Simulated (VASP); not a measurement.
# Ba3PbO (P4/mmm) in VASP: single point with PBEsol

Aim: the single point of Ba3PbO with PBEsol.

Program: VASP 6.6.1. These are calculated values, not measurements. Logs are shortened: lines on timing, memory, paths and dates and some standing lists are left out, and cuts for length are marked.

**1. The cell of the first run**

It takes space group P4/mmm (No. 123, tetragonal). The conventional cell has a = 5.459 Å, b = 5.459 Å, c = 5.664 Å, α = 90.00°, β = 90.00°, γ = 90.00°. Within 3.7 Å of Ba (site symmetry 4/mmm) lie 2 O at 2.83 Å. Ba (site symmetry mmm) has 2 O at 2.73 Å within 3.6 Å. Pb (site symmetry 4/mmm) has 12 Ba at 3.86 to 3.93 Å and 8 O at 4.79 Å within 5.1 Å. Within 3.6 Å of O (site symmetry 4/mmm) lie 6 Ba at 2.73 to 2.83 Å.

**2. Single point, PBEsol (strain +0.0375 x Voigt [1, 0, 0, 0, 0, 0])**

INCAR

```
SYSTEM = Ba3PbO
  PREC = Accurate
  ENCUT = 520
  EDIFF = 1E-6
  ISMEAR = 0
  SIGMA = 0.15
  LREAL = .False.
  LASPH = .True.
  NELM = 100
  ALGO = Normal
  ISIF = 2
  LWAVE = .False.
  LCHARG = .True.
  GGA = PS
  LELF = .True.
  LVHAR = .True.
  NBANDS = 33
```

KPOINTS

```
Automatic mesh
0
Gamma
  10 10 10
  0 0 0
```

POSCAR

```
Ba3PbO
1.0
    5.6637125000      0.0000000000      0.0000000000
    0.0000000000      5.4590000000      0.0000000000
    0.0000000000      0.0000000000      5.4590000000
Ba Pb O
3 1 1
Direct
    0.0000000000      0.5000000000      0.5000000000
    0.5000000000      0.0000000000      0.5000000000
    0.5000000000      0.5000000000      0.0000000000
    0.0000000000      0.0000000000      0.0000000000
    0.5000000000      0.5000000000      0.5000000000
```

Potentials or basis: VASP PAW PBE potentials, release 64 (Ba_sv, Pb_d, O).

On the command line:

```bash
> cat potpaw_PBE.64/Ba_sv/POTCAR potpaw_PBE.64/Pb_d/POTCAR potpaw_PBE.64/O/POTCAR > POTCAR
> mpirun -np 1 vasp_std > vasp.out
```

OUTCAR:

```text
SYSTEM = Ba3PbO
   PREC = Accurate
   ENCUT = 520
   EDIFF = 1E-6
   ISMEAR = 0
   LREAL = .False.
   LASPH = .True.
   NELM = 100
   ISIF = 2
   GGA = PS

 ion  position               nearest neighbor table
   1  0.000  0.500  0.500-   5 2.83   5 2.83   4 3.86   4 3.86   4 3.86   4 3.86   2 3.93   3 3.93
                             3 3.93   2 3.93   3 3.93   2 3.93   3 3.93   2 3.93
   2  0.500  0.000  0.500-   5 2.73   5 2.73   3 3.86   3 3.86   3 3.86   3 3.86   1 3.93   1 3.93
                             4 3.93   4 3.93   1 3.93   4 3.93   4 3.93   1 3.93
   3  0.500  0.500  0.000-   5 2.73   5 2.73   2 3.86   2 3.86   2 3.86   2 3.86   1 3.93   1 3.93
                             4 3.93   4 3.93   1 3.93   4 3.93   1 3.93   4 3.93
   4  0.000  0.000  0.000-   1 3.86   1 3.86   1 3.86   1 3.86   2 3.93   3 3.93   3 3.93   2 3.93
                             2 3.93   3 3.93   2 3.93   3 3.93
   5  0.500  0.500  0.500-   2 2.73   3 2.73   3 2.73   2 2.73   1 2.83   1 2.83

  LATTYP: Found a simple tetragonal cell.
 ALAT       =     5.4590000000
 C/A-ratio  =     1.0375000000

  Lattice vectors:

 A1 = (   0.0000000000,   5.4590000000,   0.0000000000)
 A2 = (   0.0000000000,   0.0000000000,   5.4590000000)
 A3 = (   5.6637125000,   0.0000000000,   0.0000000000)

Analysis of symmetry for initial positions (statically):
=====================================================================
 Subroutine PRICEL returns:
 Original cell was already a primitive cell.

 Routine SETGRP: Setting up the symmetry group for a
 simple tetragonal supercell.

 Subroutine GETGRP returns: Found 16 space group operations
 (whereof 16 operations were pure point group operations)
 out of a pool of 16 trial point group operations.

The static configuration has the point symmetry D_4h.

Analysis of symmetry for dynamics (positions and initial velocities):
=====================================================================
 Subroutine PRICEL returns:
 Original cell was already a primitive cell.

 Routine SETGRP: Setting up the symmetry group for a
 simple tetragonal supercell.

 Subroutine GETGRP returns: Found 16 space group operations
 (whereof 16 operations were pure point group operations)
 out of a pool of 16 trial point group operations.

The dynamic configuration has the point symmetry D_4h.

 Subroutine INISYM returns: Found 16 space group operations
 (whereof 16 operations are pure point group operations),
 and found     1 'primitive' translations

----------------------------------------------------------------------------------------

                                     Primitive cell

  volume of cell :     168.7825

  direct lattice vectors                    reciprocal lattice vectors
     5.663712500  0.000000000  0.000000000     0.176562634  0.000000000  0.000000000
     0.000000000  5.459000000  0.000000000     0.000000000  0.183183733  0.000000000
     0.000000000  0.000000000  5.459000000     0.000000000  0.000000000  0.183183733

  length of vectors
     5.663712500  5.459000000  5.459000000     0.176562634  0.183183733  0.183183733

  position of ions in fractional coordinates (direct lattice)
     0.000000000  0.500000000  0.500000000
     0.500000000  0.000000000  0.500000000
     0.500000000  0.500000000  0.000000000
     0.000000000  0.000000000  0.000000000
     0.500000000  0.500000000  0.500000000

  ion indices of the primitive-cell ions
   primitive index   ion index
                 1           1
                 2           2
                 3           3
                 4           4
                 5           5

----------------------------------------------------------------------------------------

 KPOINTS: Automatic mesh

Automatic generation of k-mesh.
 Grid dimensions read from file:
 generate k-points for:   10   10   10

 Generating k-lattice:

  Cartesian coordinates                     Fractional coordinates (reciprocal lattice)
     0.017656263  0.000000000  0.000000000     0.100000000  0.000000000  0.000000000
     0.000000000  0.018318373  0.000000000     0.000000000  0.100000000  0.000000000
     0.000000000  0.000000000  0.018318373     0.000000000  0.000000000  0.100000000

  Length of vectors
     0.017656263  0.018318373  0.018318373

  Shift w.r.t. Gamma in fractional coordinates (k-lattice)
     0.000000000  0.000000000  0.000000000

 Subroutine IBZKPT returns following result:
 ===========================================

 Found    126 irreducible k-points:

 Following reciprocal coordinates:
            Coordinates               Weight
  0.000000  0.000000  0.000000      1.000000
  0.100000  0.000000  0.000000      2.000000
  0.200000  0.000000  0.000000      2.000000
  0.300000  0.000000  0.000000      2.000000
  0.400000  0.000000  0.000000      2.000000
  0.500000  0.000000  0.000000      1.000000
[... 16 lines left out ...]
  0.400000  0.300000  0.000000      8.000000
  0.500000  0.300000  0.000000      4.000000
 [... further k-points ...]
   k-points           NKPTS =    126   k-points in BZ     NKDIM =    126   number of bands    NBANDS=     33
   number of dos      NEDOS =    301   number of ions     NIONS =      5
   total plane-waves  NPLWV =  74088
   dimension x,y,z NGX =    42 NGY =   42 NGZ =   42
   dimension x,y,z NGXF=    84 NGYF=   84 NGZF=   84
   ions per type =               3   1   1
   NGX,Y,Z   is equivalent  to a cutoff of  12.33, 12.79, 12.79 a.u.
   NGXF,Y,Z  is equivalent  to a cutoff of  24.66, 25.58, 25.58 a.u.
 SYSTEM =  Ba3PbO
   PREC   = accura    normal or accurate (medium, high low for compatibility)
   ISTART =      0    job   : 0-new  1-cont  2-samecut
   ICHARG =      2    charge: 1-file 2-atom 10-const
   ISPIN  =      1    spin polarized calculation?
   LNONCOLLINEAR =      F non collinear calculations
   LSORBIT =      F    spin-orbit coupling
   LASPH  =      T    aspherical Exc in radial PAW
   ENCUT  =  520.0 eV  38.22 Ry    6.18 a.u.  10.53 10.15 10.15*2*pi/ulx,y,z
   NELM   =    100;   NELMIN=  2; NELMDL= -5     # of ELM steps
   EDIFF  = 0.1E-05   stopping-criterion for ELM
   LREAL  =      F    real-space projection
   EDIFFG = 0.1E-04   stopping-criterion for IOM
   NSW    =      0    number of steps for IOM
   IBRION =     -1    ionic relax: 0-MD 1-quasi-New 2-CG
   NFREE  =      0    steps in history (QN), initial steepest desc. (CG)
   ISIF   =      2    stress and relaxation
   ISYM   =      2    0-nonsym 1-usesym 2-fastsym
   POTIM  = 0.5000    time-step for ionic-motion
   TEBEG  =    0.0;   TEEND  =   0.0 temperature during run
   PSTRESS=    0.0 pullay stress
   NELECT =      50.0000    total number of electrons
   NUPDOWN=      -1.0000    fix difference up-down
   EMIN   =  10.00;   EMAX   =-10.00  energy-range for DOS
   EFERMI =   0.00;   METHOD = LEGACY
   ISMEAR =     0;   SIGMA  =   0.15  broadening in eV -4-tet -1-fermi 0-gaus
   EFERMI_NEDOS =   21; number of points for ismear=-14 and -15
   IALGO  =     38    algorithm
   IMIX   =      4    mixing-type and parameters
     AMIX     =   0.40;   BMIX     =  1.00
     AMIX_MAG =   1.60;   BMIX_MAG =  1.00
  volume/ion in A,a.u.               =      33.76       227.80
  Fermi-wavevector in a.u.,A,eV,Ry     =   1.091329  2.062313 16.204525  1.190999
  Thomas-Fermi vector in A             =   2.227572
   LORBIT       =      0    0 simple, 1 ext, 2 COOP (PROOUT), +10 PAW based schemes
   GGA     = PS    functional components
   LHFCALC =     F    Hartree Fock is set to
   AEXX    =    0.0000 exact exchange contribution
   IVDW    =     0    specifies the selected vdW correction
   LEPSILON=     F    determine dielectric tensor
   LRPA    =     F    only Hartree local field effects (RPA)
 non-spin polarized calculation
 Gauss-broadening in eV      SIGMA  =   0.15
  energy-cutoff  :      520.00
  volume of cell :      168.78
 maximum number of plane-waves:      4576
   NGX = 21   NGY = 21   NGZ = 21

 number of electron      49.9999999 magnetization

 Free energy of the ion-electron system (eV)
  ---------------------------------------------------
  ext. energy  EPLUGINS =         0.00000000
  ---------------------------------------------------
  free energy    TOTEN  =       -22.60266844 eV

  energy without entropy =      -22.59819962  energy(sigma->0) =      -22.60043403

 E-fermi :   3.5089     XC(G=0):  -9.1256

 val. band max:        3.5087551964   @ k =   0.1000   0.0000   0.0000
 cond. band min:       3.5342378943   @ k =   0.1000   0.0000   0.0000
 fundamental gap:      0.0254826979
 Fermi energy:         3.5088883266

 k-point     1 :       0.0000    0.0000    0.0000
  band No.  band energies     occupation
      1     -24.9322      2.00000
      2     -24.7230      2.00000
      3     -24.6871      2.00000
      4     -13.9864      2.00000
      5     -12.2695      2.00000
      6     -12.2695      2.00000
[... 25 lines left out ...]
     32       6.5658      0.00000
     33       6.9649      0.00000

 k-point     2 :       0.1000    0.0000    0.0000
  band No.  band energies     occupation
      1     -24.9276      2.00000
      2     -24.7275      2.00000
      3     -24.6871      2.00000
      4     -14.0033      2.00000
      5     -12.2704      2.00000
      6     -12.2704      2.00000
[... 25 lines left out ...]
     32       6.6555      0.00000
     33       6.8122      0.00000

 k-point     3 :       0.2000    0.0000    0.0000
  band No.  band energies     occupation
      1     -24.9145      2.00000
      2     -24.7404      2.00000
      3     -24.6869      2.00000
      4     -14.0462      2.00000
      5     -12.2728      2.00000
      6     -12.2728      2.00000
[... 25 lines left out ...]
     32       6.5536      0.00000
     33       6.8501      0.00000

 k-point     4 :       0.3000    0.0000    0.0000
  band No.  band energies     occupation
      1     -24.8950      2.00000
      2     -24.7596      2.00000
      3     -24.6868      2.00000
      4     -14.0968      2.00000
      5     -12.2758      2.00000
      6     -12.2758      2.00000
[... 25 lines left out ...]
     32       6.2575      0.00000
     33       7.0077      0.00000

 k-point     5 :       0.4000    0.0000    0.0000
  band No.  band energies     occupation
      1     -24.8736      2.00000
      2     -24.7808      2.00000
      3     -24.6866      2.00000
      4     -14.1360      2.00000
      5     -12.2781      2.00000
      6     -12.2781      2.00000
[... 604 lines left out ...]
 k-point    22 :       0.3000    0.3000    0.0000
  band No.  band energies     occupation
      1     -24.8580      2.00000
      2     -24.7610      2.00000
      3     -24.7188      2.00000
      4     -14.2644      2.00000
      5     -12.2752      2.00000
      6     -12.2746      2.00000
[... 25 lines left out ...]
     32       7.0337      0.00000
     33       7.0860      0.00000

 k-point    23 :       0.4000    0.3000    0.0000
  band No.  band energies     occupation
      1     -24.8376      2.00000
      2     -24.7789      2.00000
      3     -24.7206      2.00000
      4     -14.3034      2.00000
      5     -12.2772      2.00000
      6     -12.2737      2.00000
[... 25 lines left out ...]
     32       6.6238      0.00000
     33       6.9258      0.00000

 k-point    24 :       0.5000    0.3000    0.0000
  band No.  band energies     occupation
      1     -24.8245      2.00000
      2     -24.7913      2.00000
      3     -24.7211      2.00000
      4     -14.3179      2.00000
      5     -12.2780      2.00000
      6     -12.2736      2.00000
[... 25 lines left out ...]
     32       6.4964      0.00000
     33       7.0707      0.00000

 [... further k-points ...]
[... 5 lines left out ...]
  --------------------------------------------------------------------------------------
  -------------------------------------------------------------------------------------
  Total       -2.6083375     -0.9018502     -0.9018502      0.0000000      0.0000000      0.0000000
  in kB      -24.7597908     -8.5608645     -8.5608645      0.0000000      0.0000000      0.0000000
  external PRESSURE =     -13.9605066 kB  Pullay stress =       0.0000000 kB

 VOLUME and BASIS-vectors are now :
 -----------------------------------------------------------------------------
  energy-cutoff  :      520.00
  volume of cell :      168.78
      direct lattice vectors                 reciprocal lattice vectors
     5.663712500  0.000000000  0.000000000     0.176562634  0.000000000  0.000000000
     0.000000000  5.459000000  0.000000000     0.000000000  0.183183733  0.000000000
     0.000000000  0.000000000  5.459000000     0.000000000  0.000000000  0.183183733

 POSITION                                       TOTAL-FORCE (eV/Angst)
 -----------------------------------------------------------------------------------
      0.00000      2.72950      2.72950         0.000000      0.000000      0.000000
      2.83186      0.00000      2.72950         0.000000      0.000000      0.000000
      2.83186      2.72950      0.00000         0.000000      0.000000      0.000000
      0.00000      0.00000      0.00000         0.000000      0.000000      0.000000
      2.83186      2.72950      2.72950         0.000000      0.000000      0.000000
 -----------------------------------------------------------------------------------
    total drift:                                0.000000     -0.000000     -0.000000

  FREE ENERGIE OF THE ION-ELECTRON SYSTEM (eV)
  ---------------------------------------------------
  free  energy   TOTEN  =       -22.6026684394 eV

  energy  without entropy=      -22.5981996235  energy(sigma->0) =      -22.60043403
```

Wall time 7.2 min (1 thread of AMD EPYC 9R45 (Zen 5), shared host); peak memory 0.69 GiB.

What came out:

```yaml
Free_energy: -22.6027 eV
Pressure: -1.4 GPa
Band_gap_on_the_k_mesh: zero (bands 25 and 26 overlap by 0.18 eV)
```

Caveat: the cell differs from its parent crystal (strain +0.0375 x Voigt [1, 0, 0, 0, 0, 0]); the PAW data sets were made with another functional, which shifts forces and pressure a little; spin-orbit coupling is left out, which moves the levels of the heavy elements.
